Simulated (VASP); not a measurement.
# Te2Pt: input slips in a relaxation and what they do, part 2 of 2

Aim: see how common mistakes in a VASP relaxation show up, on Te2Pt. The starting structure is a measured crystal structure from the Crystallography Open Database. The first relaxation on each setting starts from this cell expanded by 3 % in volume.

VASP 6.6.1.

Results so far: reference 24.25 Å³ an atom; a k mesh far too coarse 33.88 Å³ an atom.

**5. Relaxation with too few ionic steps**

Level of this step: PBEsol; plane waves and PAW (Pt, Te) (VASP).

A slip made on purpose: too few ionic steps. Against step 2 the input has NSW = 2 (also changed: NELM).

File INCAR:

```
SYSTEM = Te2Pt
PREC = Accurate
ENCUT = 450
EDIFF = 1E-06
NELM = 60
ISMEAR = 1
SIGMA = 0.15
LREAL = .FALSE.
ALGO = Normal
GGA = PS
NBANDS = 17
LORBIT = 11
LWAVE = .FALSE.
LCHARG = .FALSE.
KPAR = 2
IBRION = 2
NSW = 2
ISIF = 3
EDIFFG = -0.004
```

File POSCAR:

```
Te2Pt
1.0
    4.0657629885      0.0000000000      0.0000000000
   -2.0328814943      3.5210540338      0.0000000000
    0.0000000000      0.0000000000      5.2725954412
Pt Te
1 2
Direct
    0.0000000000      0.0000000000      0.0000000000
    0.6666666667      0.3333333333      0.7460000000
    0.3333333333      0.6666666667      0.2540000000
```

File KPOINTS:

```
Automatic mesh
0
Gamma
10 10 8
0 0 0
```

PAW data sets: Pt and Te (PBE family, release 64).

The run is started by

```bash
$ mpirun -np 2 vasp_std
```

What it wrote:

```text
[... set-up lines as in an earlier step ...]
 entering main loop
       N       E                     dE             d eps       ncg     rms          rms(c)
[... 4 cycles as in an earlier step ...]
DAV:   5    -0.157244954089E+02   -0.79529E-03   -0.79526E-03  4018   0.472E-01    0.131E+01
DAV:   6    -0.154075915865E+02    0.31690E+00   -0.26849E+00  3331   0.138E+01    0.885E+00
DAV:   7    -0.152719414290E+02    0.13565E+00   -0.62927E-01  3305   0.762E+00    0.385E+00
DAV:   8    -0.152400663570E+02    0.31875E-01   -0.77482E-02  3558   0.216E+00    0.103E+00
DAV:   9    -0.152383461505E+02    0.17202E-02   -0.77761E-03  3634   0.723E-01    0.486E-01
DAV:  10    -0.152383197655E+02    0.26385E-04   -0.10973E-03  3713   0.219E-01    0.732E-02
DAV:  11    -0.152382918574E+02    0.27908E-04   -0.14400E-04  3637   0.924E-02    0.511E-02
DAV:  12    -0.152382896537E+02    0.22036E-05   -0.12981E-05  3823   0.225E-02    0.270E-02
DAV:  13    -0.152382897694E+02   -0.11564E-06   -0.22263E-06  3354   0.881E-03
   1 F= -.15238290E+02 E0= -.15237402E+02  d E =-.152383E+02
[...]
N       E                     dE             d eps       ncg     rms          rms(c)
DAV:   1    -0.154524119961E+02   -0.21412E+00   -0.35455E+00  3290   0.154E+01    0.303E+00
DAV:   2    -0.152935493201E+02    0.15886E+00   -0.11599E+00  3286   0.977E+00    0.203E+00
DAV:   3    -0.152433892036E+02    0.50160E-01   -0.12590E-01  3273   0.347E+00    0.602E-01
DAV:   4    -0.152368790487E+02    0.65102E-02   -0.23857E-02  3403   0.775E-01    0.219E-01
DAV:   5    -0.152356374131E+02    0.12416E-02   -0.38242E-03  3518   0.467E-01    0.341E-01
DAV:   6    -0.152357299818E+02   -0.92569E-04   -0.48760E-04  3614   0.160E-01    0.166E-01
DAV:   7    -0.152356817360E+02    0.48246E-04   -0.18756E-04  3293   0.127E-01    0.859E-02
DAV:   8    -0.152356853750E+02   -0.36390E-05   -0.16266E-05  3647   0.281E-02    0.816E-03
DAV:   9    -0.152356851967E+02    0.17833E-06   -0.93913E-07  1866   0.887E-03
   2 F= -.15235685E+02 E0= -.15234795E+02  d E =0.260457E-02
 trial-energy change:    0.002605  1 .order    0.003492   -0.027971    0.034955
 step:   0.4656(harm=  0.4445)  dis= 0.00151  next Energy=   -15.244890 (dE=-0.660E-02)
```

Elapsed: 29 s, on 2 MPI ranks of Intel Xeon 6975P-C (Granite Rapids), shared host; peak memory 0.46 GiB.

Parts of OUTCAR (step 5):

```text
  Total        1.1830752      1.1830752      0.6779380     -0.0000000      0.0000000      0.0000000
  in kB       26.0456360     26.0456360     14.9249393     -0.0000000      0.0000000      0.0000000
  external PRESSURE =      22.3387371 kB  Pullay stress =       0.0000000 kB

 POSITION                                       TOTAL-FORCE (eV/Angst)
 -----------------------------------------------------------------------------------
      0.00000      0.00000      0.00000         0.000000      0.000000      0.000000
      2.00660      1.15851      3.88916         0.000000     -0.000000     -0.416822
     -0.00000      2.31703      1.32848        -0.000000      0.000000      0.416822
 -----------------------------------------------------------------------------------
    total drift:                               -0.000000     -0.000000     -0.000000

  FREE ENERGIE OF THE ION-ELECTRON SYSTEM (eV)
  ---------------------------------------------------
  free  energy   TOTEN  =       -15.2356851967 eV

  energy  without entropy=      -15.2330154928  energy(sigma->0) =      -15.23479530

[... 1 part as in an earlier step ...]

[... 2 further parts left out ...]
[key lines of the parts left out:]
E-fermi :   8.7057
```

The relaxation used up its 2 ionic steps (NSW) before forces and stress met EDIFFG.

**6. Relaxation with a smearing far too wide**

A slip made on purpose: a smearing far too wide. Against step 2 the input has ISMEAR = 0 and SIGMA = 2 (also changed: NELM).

Edit INCAR of step 5 so:

```diff
@@ -5,4 +5,4 @@
 NELM = 60
-ISMEAR = 1
-SIGMA = 0.15
+ISMEAR = 0
+SIGMA = 2
 LREAL = .FALSE.
@@ -16,3 +16,3 @@
 IBRION = 2
-NSW = 2
+NSW = 50
 ISIF = 3
```

POSCAR is that of step 5.

KPOINTS is that of step 5.

The run is started by

```bash
$ mpirun -np 2 vasp_std
```

What it wrote:

```text
[... set-up lines as in an earlier step ...]
 entering main loop
       N       E                     dE             d eps       ncg     rms          rms(c)
DAV:   1     0.907475587681E+02    0.90748E+02   -0.85639E+03  3260   0.972E+02
DAV:   2    -0.132109310088E+02   -0.10396E+03   -0.10077E+03  4032   0.188E+02
DAV:   3    -0.170381559477E+02   -0.38272E+01   -0.37794E+01  3846   0.369E+01
DAV:   4    -0.170899149946E+02   -0.51759E-01   -0.51714E-01  4388   0.456E+00
[...]
DAV:  11    -0.166631220415E+02    0.21286E-04   -0.12509E-04  3628   0.818E-02    0.418E-02
DAV:  12    -0.166631244518E+02   -0.24103E-05   -0.11568E-05  3891   0.224E-02    0.255E-02
DAV:  13    -0.166631235045E+02    0.94736E-06   -0.34093E-06  3273   0.152E-02
   1 F= -.16663124E+02 E0= -.15072870E+02  d E =-.166631E+02
[... from here on, the cycles between the ionic steps are left out ...]
   2 F= -.16667167E+02 E0= -.14898995E+02  d E =-.404338E-02
   3 F= -.16691837E+02 E0= -.15013085E+02  d E =-.287135E-01
   4 F= -.16698681E+02 E0= -.15020188E+02  d E =-.684403E-02
   5 F= -.16704971E+02 E0= -.15024824E+02  d E =-.131339E-01
   6 F= -.16705169E+02 E0= -.15024364E+02  d E =-.133323E-01
   7 F= -.16705165E+02 E0= -.15024292E+02  d E =-.133279E-01
   8 F= -.16705178E+02 E0= -.15024979E+02  d E =-.133805E-04
   9 F= -.16705182E+02 E0= -.15025410E+02  d E =-.165821E-04
  10 F= -.16705192E+02 E0= -.15024522E+02  d E =-.101545E-04
  11 F= -.16705196E+02 E0= -.15022461E+02  d E =-.140194E-04
  12 F= -.16705198E+02 E0= -.15022406E+02  d E =-.271631E-05
 trial-energy change:   -0.000003  1 .order   -0.000004   -0.000006   -0.000002
 step:   1.0176(harm=  1.0176)  dis= 0.00092  next Energy=   -16.705200 (dE=-0.438E-05)
 reached required accuracy - stopping structural energy minimisation
```

It took 1.7 min on 2 MPI ranks; peak memory 0.48 GiB.

From OUTCAR (step 6):

```text
  Total       -0.0096501     -0.0096501     -0.0080725      0.0000000      0.0000000     -0.0000000
  in kB       -0.2001104     -0.2001104     -0.1673966      0.0000000      0.0000000     -0.0000000
  external PRESSURE =      -0.1892058 kB  Pullay stress =       0.0000000 kB

 POSITION                                       TOTAL-FORCE (eV/Angst)
 -----------------------------------------------------------------------------------
      0.00000      0.00000      0.00000        -0.000000     -0.000000      0.000000
      2.02205      1.16743      4.02820        -0.000000     -0.000000      0.002681
     -0.00000      2.33486      1.42686         0.000000      0.000000     -0.002681
 -----------------------------------------------------------------------------------
    total drift:                                0.000000      0.000000     -0.000000

  FREE ENERGIE OF THE ION-ELECTRON SYSTEM (eV)
  ---------------------------------------------------
  free  energy   TOTEN  =       -16.7051982615 eV

  energy  without entropy=      -13.3396128920  energy(sigma->0) =      -15.02240558

[... 2 parts as in an earlier step ...]

[... 2 further parts left out ...]
[key lines of the parts left out:]
E-fermi :   7.7011
```

With a smearing far too wide the cell ends at 25.754 Å³ an atom, +6.21 % from the reference, a by +0.0 %, b by +0.0 % and c by +6.2 %.

**7. All runs side by side**

```csv
run,ended,volume (Å³/atom),change (%),pressure left (GPa),core minutes
reference,converged,24.248,-,-0.01,4.8
too few electronic steps,not converged,-,-,-,5.77
a k mesh far too coarse,converged,33.881,39.73,0.01,0.867
too few ionic steps,not converged,-,-,-,0.967
a smearing far too wide,converged,25.754,6.21,-0.02,3.43
```

Core minutes are wall time times ranks, summed over the relaxations behind a row (those for a bulk modulus apart), on shared hosts.

**8. Results**

```
volume of the reference                               : 24.25 Å³/atom
volume against the reference, a k mesh far too coarse : +39.73 %
volume against the reference, a smearing far too wide : +6.21 %
run with too few electronic steps                     : not converged
run with too few ionic steps                          : not converged
```

What this shows: The runs with too few electronic steps and too few ionic steps didn't converge. Finished, but with signs in the output that stand out against the reference: a smearing far too wide, with the volume changed by +6.2 %, a by +0.0 %, b by +0.0 % and c by +6.2 % (signs: 2.8 GPa at the first ionic step (of the first relaxations, not shown; reference: -1.6 GPa) and a large entropy term in the energy). Finished, and of the signs looked for here (warnings, stress, forces, entropy, moments, translations away from zero, imaginary modes) none stands out against the reference by the marks set here, though the cell is off: a k mesh far too coarse, with the volume changed by +39.7 %, a by -1.4 %, b by -1.4 % and c by +43.8 %. The reference was restarted once and the runs with a slip weren't, so their cells may not have settled fully. Further runs on this material are not shown.

[Lines on the potential files, build, host, timing and source positions are cut from VASP's logs without a mark.]

[Logs are printed without paths, hosts, clocks, repeated set-up lines and the standing remarks that a program may print on its own settings, such as how far it seeks lower states.]

[Hosts, paths, dates, database ids (printed as entryN), source tags and the programs' standing remarks are cut or masked in the printed files.]
